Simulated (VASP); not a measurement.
Write the native input for VASP 6.6.1 that does the following.

```
Task                   : single point
Functional             : PBE
Potentials or basis    : VASP PAW PBE potentials, release 64 (Mg, Au)
Cutoff                 : 520 eV
k mesh                 : 2 × 2 × 2
Occupations            : gaussian, width 0.1 eV
Spin                   : no spin polarisation
Dipole correction      : no
Further INCAR settings : LREAL = Auto; ALGO = Fast; EDIFF = 1e-06; NBANDS = 76
```

The structure of Mg15Au8 (a cell with a defect) lies in POSCAR:

```
Mg15Au8
1.0
    6.0662320000      0.0000000000      0.0000000000
    0.0000000000      8.9693720000      0.0000000000
    0.0000000000      0.0000000000      8.1914970000
Mg Au
15 8
Direct
    0.8292036968      0.1139074174      0.0591591500
    0.6873012770      0.3755577314      0.5752742142
    0.3247190348      0.1342473029      0.4384069237
    0.1680980879      0.3755599612      0.9357443456
    0.4597240923      0.1309062663      0.7918386590
    0.0309569433      0.3755580658      0.2872562854
    0.9570250528      0.0866042795      0.6862658925
    0.5337389009      0.3755465823      0.2062170077
    0.8292399631      0.6371841864      0.0591474306
    0.3246997477      0.6168706126      0.4384192535
    0.1844283239      0.8755514879      0.9378782657
    0.4597120585      0.6201948141      0.7918236435
    0.0334223947      0.8755349873      0.3245609441
    0.9570387351      0.6645568943      0.6862207238
    0.5309986496      0.8755624140      0.2376748719
    0.2786822199      0.1255319770      0.1129655544
    0.2034002326      0.3755573969      0.6133517475
    0.7683271922      0.1292627845      0.3849825008
    0.7234002920      0.3755474742      0.9015032295
    0.2787260692      0.6255867189      0.1129753206
    0.2973458648      0.8755625254      0.6100303766
    0.7683041137      0.6218391878      0.3849711475
    0.7061391651      0.8755469168      0.8716842599
```

The input as run:

INCAR

```
  ALGO = Fast
  EDIFF = 1E-6
  ENCUT = 520
  GGA = PE
  ISIF = 2
  ISMEAR = 0
  LASPH = T
  LCHARG = F
  LREAL = Auto
  LWAVE = F
  NBANDS = 76
  NELM = 80
  PREC = Accurate
  SIGMA = 0.1
```

KPOINTS

```
k-points
0
Gamma
  2 2 2
```

Potentials or basis: VASP PAW PBE potentials, release 64 (Mg, Au).

The run is started by

```bash
$ cat potpaw_PBE.64/Mg/POTCAR potpaw_PBE.64/Au/POTCAR > POTCAR
$ mpirun -np 1 vasp_std > vasp.out
```

Results of the run:

```yaml
Pressure: 1.4 GPa
Largest_force: 0.013 eV/Å
Band_gap_on_the_k_mesh: none (metal or under the smearing width)
```

Caveat: the k mesh is coarse (spacing up to 0.52 Å⁻¹), so the values aren't converged.

It took 6.7 min on 1 thread of Intel(R) Xeon(R) Platinum 8488C (Sapphire Rapids) (shared host), peak memory 0.56 GiB.
